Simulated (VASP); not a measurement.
# CaMn2As2 (P-3m1) in VASP: single point with r2SCAN

Aim: the single point of CaMn2As2 with r2SCAN.

Program: VASP 6.6.1. These are calculated values, not measurements. Logs are shortened: lines on timing, memory, paths and dates and some standing lists are left out, and cuts for length are marked.

## 1. The cell of the first run

Symmetry: P-3m1, No. 164, trigonal system. Conventional cell: a = 4.280 Å, b = 4.280 Å, c = 7.071 Å, α = 90.00°, β = 90.00°, γ = 120.00°. Within 4.0 Å of Ca (site symmetry -3m) lie 6 As at 3.05 Å and 6 Mn at 3.59 Å. Mn (site symmetry 3m) has 4 As at 2.60 to 2.67 Å and 3 Mn at 3.10 Å within 3.4 Å. As (site symmetry 3m) has 4 Mn at 2.60 to 2.67 Å and 3 Ca at 3.05 Å within 3.4 Å.

## 2. Single point, r2SCAN, collinear spin, ferromagnetic start

POSCAR

```
CaMn2As2
1.0
    4.2800409903      0.0000000000      0.0000000000
   -2.1400204951      3.7066242268      0.0000000000
    0.0000000000      0.0000000000      7.0705741722
Ca Mn As
1 2 2
Direct
    0.0000000000      0.0000000000      0.0000000000
    0.3333333333      0.6666666667      0.6319525331
    0.6666666667      0.3333333333      0.3680474669
    0.6666666667      0.3333333333      0.7459456874
    0.3333333333      0.6666666667      0.2540543126
```

INCAR.step1

```
SYSTEM = CaMn2As2
PREC = Accurate
ENCUT = 520
ISMEAR = -1
SIGMA = 0.08
LREAL = .False.
LASPH = .True.
NELM = 150
ISPIN = 2
MAGMOM = 0 2.35 2.35 0 0
LMAXMIX = 4
NBANDS = 35
GGA = PE
ALGO = Normal
EDIFF = 1E-4
LWAVE = .True.
LCHARG = .False.
KPAR = 4
```

INCAR.step2

```
SYSTEM = CaMn2As2
PREC = Accurate
ENCUT = 520
EDIFF = 1E-6
ISMEAR = -1
SIGMA = 0.08
LREAL = .False.
LASPH = .True.
NELM = 150
ALGO = Normal
ISIF = 2
LWAVE = .False.
LCHARG = .False.
ISPIN = 2
MAGMOM = 0 2.35 2.35 0 0
LORBIT = 11
LMAXMIX = 4
METAGGA = R2SCAN
LMIXTAU = .True.
NBANDS = 35
ISTART = 1
KPAR = 4
```

KPOINTS

```
regular mesh
0
Gamma
  12 12 6
  0 0 0
```

Potentials or basis: VASP PAW PBE potentials, release 64 (Ca_sv, Mn_pv, As).

Command:

```
cat potpaw_PBE.64/Ca_sv/POTCAR potpaw_PBE.64/Mn_pv/POTCAR potpaw_PBE.64/As/POTCAR > POTCAR
cp INCAR.step1 INCAR
mpirun -np 4 vasp_std > vasp.out
cp INCAR.step2 INCAR
mpirun -np 4 vasp_std > vasp.out
```

OUTCAR:

```text
SYSTEM = CaMn2As2
   PREC = Accurate
   ENCUT = 520
   EDIFF = 1E-6
   ISMEAR = -1
   LREAL = .False.
   LASPH = .True.
   NELM = 150
   ISIF = 2
   ISPIN = 2
   LORBIT = 11
   METAGGA = R2SCAN
   ISTART = 1

 ion  position               nearest neighbor table
   1  0.000  0.000  0.000-
   2  0.333  0.667  0.632-   4 2.60   4 2.60   4 2.60   5 2.67   3 3.10   3 3.10   3 3.10
   3  0.667  0.333  0.368-   5 2.60   5 2.60   5 2.60   4 2.67   2 3.10   2 3.10   2 3.10
   4  0.667  0.333  0.746-   2 2.60   2 2.60   2 2.60   3 2.67
   5  0.333  0.667  0.254-   3 2.60   3 2.60   3 2.60   2 2.67

  LATTYP: Found a hexagonal cell.
 ALAT       =     4.2800409903
 C/A-ratio  =     1.6519874899

  Lattice vectors:

 A1 = (   4.2800409903,   0.0000000000,   0.0000000000)
 A2 = (  -2.1400204951,   3.7066242268,   0.0000000000)
 A3 = (   0.0000000000,   0.0000000000,   7.0705741722)

Analysis of symmetry for initial positions (statically):
=====================================================================
 Subroutine PRICEL returns:
 Original cell was already a primitive cell.

 Routine SETGRP: Setting up the symmetry group for a
 hexagonal supercell.

 Subroutine GETGRP returns: Found 12 space group operations
 (whereof 12 operations were pure point group operations)
 out of a pool of 24 trial point group operations.

The static configuration has the point symmetry D_3d.

Analysis of symmetry for dynamics (positions and initial velocities):
=====================================================================
 Subroutine PRICEL returns:
 Original cell was already a primitive cell.

 Routine SETGRP: Setting up the symmetry group for a
 hexagonal supercell.

 Subroutine GETGRP returns: Found 12 space group operations
 (whereof 12 operations were pure point group operations)
 out of a pool of 24 trial point group operations.

The dynamic configuration has the point symmetry D_3d.

Analysis of structural, dynamic, and magnetic symmetry:
=====================================================================
 Subroutine PRICEL returns:
 Original cell was already a primitive cell.

 Routine SETGRP: Setting up the symmetry group for a
 hexagonal supercell.

 Subroutine GETGRP returns: Found 12 space group operations
 (whereof 12 operations were pure point group operations)
 out of a pool of 24 trial point group operations.

The overall configuration has the point symmetry D_3d.

 Subroutine INISYM returns: Found 12 space group operations
 (whereof 12 operations are pure point group operations),
 and found     1 'primitive' translations

----------------------------------------------------------------------------------------

                                     Primitive cell

  volume of cell :     112.1711

  direct lattice vectors                    reciprocal lattice vectors
     4.280040990  0.000000000  0.000000000     0.233642622  0.134893631  0.000000000
    -2.140020495  3.706624227  0.000000000     0.000000000  0.269787262  0.000000000
     0.000000000  0.000000000  7.070574172     0.000000000  0.000000000  0.141431230

  length of vectors
     4.280040990  4.280040990  7.070574172     0.269787262  0.269787262  0.141431230

  position of ions in fractional coordinates (direct lattice)
     0.000000000  0.000000000  0.000000000
     0.333333333  0.666666667  0.631952533
     0.666666667  0.333333333  0.368047467
     0.666666667  0.333333333  0.745945687
     0.333333333  0.666666667  0.254054313

  ion indices of the primitive-cell ions
   primitive index   ion index
                 1           1
                 2           2
                 3           3
                 4           4
                 5           5

----------------------------------------------------------------------------------------

 KPOINTS: regular mesh

Automatic generation of k-mesh.
 Grid dimensions read from file:
 generate k-points for:   12   12    6

 Generating k-lattice:

  Cartesian coordinates                     Fractional coordinates (reciprocal lattice)
     0.019470219  0.011241136  0.000000000     0.083333333  0.000000000  0.000000000
     0.000000000  0.022482272  0.000000000     0.000000000  0.083333333  0.000000000
     0.000000000  0.000000000  0.023571872     0.000000000  0.000000000  0.166666667

  Length of vectors
     0.022482272  0.022482272  0.023571872

  Shift w.r.t. Gamma in fractional coordinates (k-lattice)
     0.000000000  0.000000000  0.000000000

 Subroutine IBZKPT returns following result:
 ===========================================

 Found    100 irreducible k-points:

 Following reciprocal coordinates:
            Coordinates               Weight
  0.000000  0.000000  0.000000      1.000000
  0.083333  0.000000  0.000000      6.000000
  0.166667  0.000000  0.000000      6.000000
  0.250000 -0.000000  0.000000      6.000000
  0.333333  0.000000  0.000000      6.000000
  0.416667  0.000000  0.000000      6.000000
[... 16 lines left out ...]
  0.166667  0.000000  0.166667      6.000000
  0.000000  0.166667  0.166667      6.000000
 [... further k-points ...]
   k-points           NKPTS =    100   k-points in BZ     NKDIM =    100   number of bands    NBANDS=     35
   number of dos      NEDOS =    301   number of ions     NIONS =      5
   total plane-waves  NPLWV =  55296
   dimension x,y,z NGX =    32 NGY =   32 NGZ =   54
   dimension x,y,z NGXF=    64 NGYF=   64 NGZF=  108
   ions per type =               1   2   2
   NGX,Y,Z   is equivalent  to a cutoff of  12.43, 12.43, 12.70 a.u.
   NGXF,Y,Z  is equivalent  to a cutoff of  24.86, 24.86, 25.39 a.u.
 SYSTEM =  CaMn2As2
   PREC   = accura    normal or accurate (medium, high low for compatibility)
   ISTART =      1    job   : 0-new  1-cont  2-samecut
   ICHARG =      0    charge: 1-file 2-atom 10-const
   ISPIN  =      2    spin polarized calculation?
   LNONCOLLINEAR =      F non collinear calculations
   LSORBIT =      F    spin-orbit coupling
   LASPH  =      T    aspherical Exc in radial PAW
   ENCUT  =  520.0 eV  38.22 Ry    6.18 a.u.   7.96  7.96 13.15*2*pi/ulx,y,z
   NELM   =    150;   NELMIN=  2; NELMDL=  0     # of ELM steps
   EDIFF  = 0.1E-05   stopping-criterion for ELM
   LREAL  =      F    real-space projection
   EDIFFG = 0.1E-04   stopping-criterion for IOM
   NSW    =      0    number of steps for IOM
   IBRION =     -1    ionic relax: 0-MD 1-quasi-New 2-CG
   NFREE  =      0    steps in history (QN), initial steepest desc. (CG)
   ISIF   =      2    stress and relaxation
   ISYM   =      2    0-nonsym 1-usesym 2-fastsym
   POTIM  = 0.5000    time-step for ionic-motion
   TEBEG  =    0.0;   TEEND  =   0.0 temperature during run
   PSTRESS=    0.0 pullay stress
   NELECT =      46.0000    total number of electrons
   NUPDOWN=      -1.0000    fix difference up-down
   EMIN   =  10.00;   EMAX   =-10.00  energy-range for DOS
   EFERMI =   0.00;   METHOD = LEGACY
   ISMEAR =    -1;   SIGMA  =   0.08  broadening in eV -4-tet -1-fermi 0-gaus
   EFERMI_NEDOS =   21; number of points for ismear=-14 and -15
   IALGO  =     38    algorithm
   IMIX   =      4    mixing-type and parameters
     AMIX     =   0.40;   BMIX     =  1.00
     AMIX_MAG =   1.60;   BMIX_MAG =  1.00
  volume/ion in A,a.u.               =      22.43       151.39
  Fermi-wavevector in a.u.,A,eV,Ry     =   1.216280  2.298437 20.127616  1.479338
  Thomas-Fermi vector in A             =   2.351640
   LORBIT       =     11    0 simple, 1 ext, 2 COOP (PROOUT), +10 PAW based schemes
   METAGGA = R2SCAN    functional components
   LHFCALC =     F    Hartree Fock is set to
   AEXX    =    0.0000 exact exchange contribution
   IVDW    =     0    specifies the selected vdW correction
   LEPSILON=     F    determine dielectric tensor
   LRPA    =     F    only Hartree local field effects (RPA)
 spin polarized calculation
  energy-cutoff  :      520.00
  volume of cell :      112.17
 maximum number of plane-waves:      3048
   NGX = 15   NGY = 15   NGZ = 27

 number of electron      46.0000005 magnetization       9.7653641

 Free energy of the ion-electron system (eV)
  ---------------------------------------------------
  ext. energy  EPLUGINS =         0.00000000
  ---------------------------------------------------
  free energy    TOTEN  =       -70.04861128 eV

  energy without entropy =      -70.01922194  energy(sigma->0) =      -70.03391661

 E-fermi :   4.7674     XC(G=0): -10.2567

 val. band max:        4.7660629883   @ k =   0.4167   0.0833   0.1667
 cond. band min:       4.7762618388   @ k =   0.1667   0.0000   0.0000
 fundamental gap:      0.0101988505
 Fermi energy:         4.7673950267

 spin component 1

 k-point     1 :       0.0000    0.0000    0.0000
  band No.  band energies     occupation
      1     -48.6733      1.00000
      2     -48.6575      1.00000
      3     -48.6429      1.00000
      4     -48.6428      1.00000
      5     -48.6290      1.00000
      6     -48.6289      1.00000
[... 27 lines left out ...]
     34       8.5550      0.00000
     35       8.5551      0.00000

 k-point     2 :       0.0833    0.0000    0.0000
  band No.  band energies     occupation
      1     -48.6732      1.00000
      2     -48.6581      1.00000
      3     -48.6429      1.00000
      4     -48.6423      1.00000
      5     -48.6290      1.00000
      6     -48.6288      1.00000
[... 27 lines left out ...]
     34       8.4485      0.00000
     35       8.4722      0.00000
[... 796 lines left out ...]
     34       8.7247      0.00000
     35       8.9279      0.00000

 k-point    24 :       0.0000    0.1667    0.1667
  band No.  band energies     occupation
      1     -48.6729      1.00000
      2     -48.6597      1.00000
      3     -48.6432      1.00000
      4     -48.6411      1.00000
      5     -48.6293      1.00000
      6     -48.6286      1.00000
[... 27 lines left out ...]
     34       8.4105      0.00000
     35       9.1683      0.00000

 [... further k-points ...]

 spin component 2

 k-point     1 :       0.0000    0.0000    0.0000
  band No.  band energies     occupation
      1     -42.6673      1.00000
      2     -42.6565      1.00000
      3     -42.6564      1.00000
      4     -42.6477      1.00000
      5     -42.6387      1.00000
      6     -42.6386      1.00000
[... 27 lines left out ...]
     34       9.4703      0.00000
     35       9.4703      0.00000

 k-point     2 :       0.0833    0.0000    0.0000
  band No.  band energies     occupation
      1     -42.6673      1.00000
      2     -42.6575      1.00000
      3     -42.6566      1.00000
      4     -42.6468      1.00000
      5     -42.6387      1.00000
      6     -42.6385      1.00000
[... 27 lines left out ...]
     34       9.3284      0.00000
     35       9.5403      0.00000
[... 796 lines left out ...]
     34       9.6215      0.00000
     35       9.7216      0.00000

 k-point    24 :       0.0000    0.1667    0.1667
  band No.  band energies     occupation
      1     -42.6675      1.00000
      2     -42.6598      1.00000
      3     -42.6570      1.00000
      4     -42.6451      1.00000
      5     -42.6385      1.00000
      6     -42.6382      1.00000
[... 27 lines left out ...]
     34       9.2850      0.00000
     35       9.9581      0.00000

 [... further k-points ...]

------------------------ aborting loop because EDIFF is reached ----------------------------------------

  FORCE on cell =-STRESS in cart. coord.  units (eV):
  Direction    XX          YY          ZZ          XY          YZ          ZX
  --------------------------------------------------------------------------------------
  -------------------------------------------------------------------------------------
  Total        0.0523112      0.0523112      0.1160977      0.0000000      0.0000000     -0.0000000
  in kB        0.7471774      0.7471774      1.6582613      0.0000000      0.0000000     -0.0000000
  external PRESSURE =       1.0508721 kB  Pullay stress =       0.0000000 kB

 VOLUME and BASIS-vectors are now :
 -----------------------------------------------------------------------------
  energy-cutoff  :      520.00
  volume of cell :      112.17
      direct lattice vectors                 reciprocal lattice vectors
     4.280040990  0.000000000  0.000000000     0.233642622  0.134893631  0.000000000
    -2.140020495  3.706624227  0.000000000     0.000000000  0.269787262  0.000000000
     0.000000000  0.000000000  7.070574172     0.000000000  0.000000000  0.141431230

 POSITION                                       TOTAL-FORCE (eV/Angst)
 -----------------------------------------------------------------------------------
      0.00000      0.00000      0.00000        -0.000000      0.000000      0.000000
     -0.00000      2.47108      4.46827         0.000000     -0.000000     -0.026264
      2.14002      1.23554      2.60231        -0.000000      0.000000      0.026264
      2.14002      1.23554      5.27426        -0.000000      0.000000     -0.014800
     -0.00000      2.47108      1.79631        -0.000000     -0.000000      0.014800
 -----------------------------------------------------------------------------------
    total drift:                               -0.000000      0.000000      0.000000

  FREE ENERGIE OF THE ION-ELECTRON SYSTEM (eV)
  ---------------------------------------------------
  free  energy   TOTEN  =       -70.0486112790 eV

  energy  without entropy=      -70.0192219422  energy(sigma->0) =      -70.03391661

 total charge

# of ion       s       p       d       tot
------------------------------------------
    1        2.028   5.849   0.233   8.111
    2        0.289   6.213   4.867  11.369
    3        0.289   6.213   4.867  11.369
    4        1.192   1.688   0.021   2.901
    5        1.192   1.688   0.021   2.901
--------------------------------------------------
tot          4.991  21.651  10.010  36.652

 magnetization (x)

# of ion       s       p       d       tot
------------------------------------------
    1        0.003   0.003   0.052   0.058
    2        0.049   0.061   4.240   4.351
    3        0.049   0.061   4.240   4.351
    4        0.009   0.003   0.012   0.024
    5        0.009   0.003   0.012   0.024
--------------------------------------------------
tot          0.121   0.132   8.555   8.808
```

Run time: 6.8 min. Hardware: 4 MPI ranks of Intel Xeon 6975P-C (Granite Rapids), shared host; peak memory 0.72 GiB.

What came out:

- Free energy: -70.0486 eV
- Pressure: 0.1 GPa
- Largest force: 0.026 eV/Å
- Net moment: 9.77 μB per cell
- Site moments: Ca +0.06; Mn +4.35; As +0.02 μB
- Valence electrons inside the program's atomic spheres: Ca 8.11; Mn 11.37; As 2.90

Forces on the atoms (eV/Å):
```
Ca   0.000  0.000  0.000
Mn   0.000  0.000 -0.026
Mn   0.000  0.000  0.026
As   0.000  0.000 -0.015
As   0.000  0.000  0.015
```

Stress tensor (GPa, compression positive):
```
0.07 0.00 0.00
0.00 0.07 0.00
0.00 0.00 0.17
```

Levels at points of the mesh, in eV from the Fermi level:
Spin up:
| k point | band 26 | band 27 | band 28 | band 29 | band 30 | band 31 |
| --- | --- | --- | --- | --- | --- | --- |
| (0.00, 0.00, 0.00) | 0.38 | 0.56 | 0.56 | 1.24 | 1.85 | 2.48 |
| (0.50, 0.00, 0.00) | -2.22 | -1.92 | -0.84 | 1.68 | 3.09 | 3.52 |
| (0.00, 0.00, 0.50) | -0.33 | -0.13 | -0.13 | 1.76 | 2.12 | 2.92 |
| (0.50, 0.00, 0.50) | -2.32 | -0.68 | -0.68 | 1.65 | 2.30 | 2.72 |
Spin down:
```tsv
k point	band 14	band 15	band 16	band 17	band 18	band 19	band 20	band 21	band 22	band 23
(0.00, 0.00, 0.00)	-2.52	-2.52	-2.26	-2.26	-2.03	0.57	0.57	1.39	1.80	1.80
(0.50, 0.00, 0.00)	-4.14	-3.13	-2.82	-2.48	-2.45	-0.10	0.61	0.80	1.22	1.22
(0.00, 0.00, 0.50)	-3.47	-2.59	-2.59	-2.18	-2.18	0.84	0.84	1.40	1.40	1.55
(0.50, 0.00, 0.50)	-4.63	-2.58	-2.56	-2.56	-2.38	0.26	0.58	0.58	0.96	1.38
```

Caveat: the PAW data sets were made with another functional, which shifts forces and pressure a little; the run started ferromagnetic, and an antiferromagnetic order may lie lower in energy.
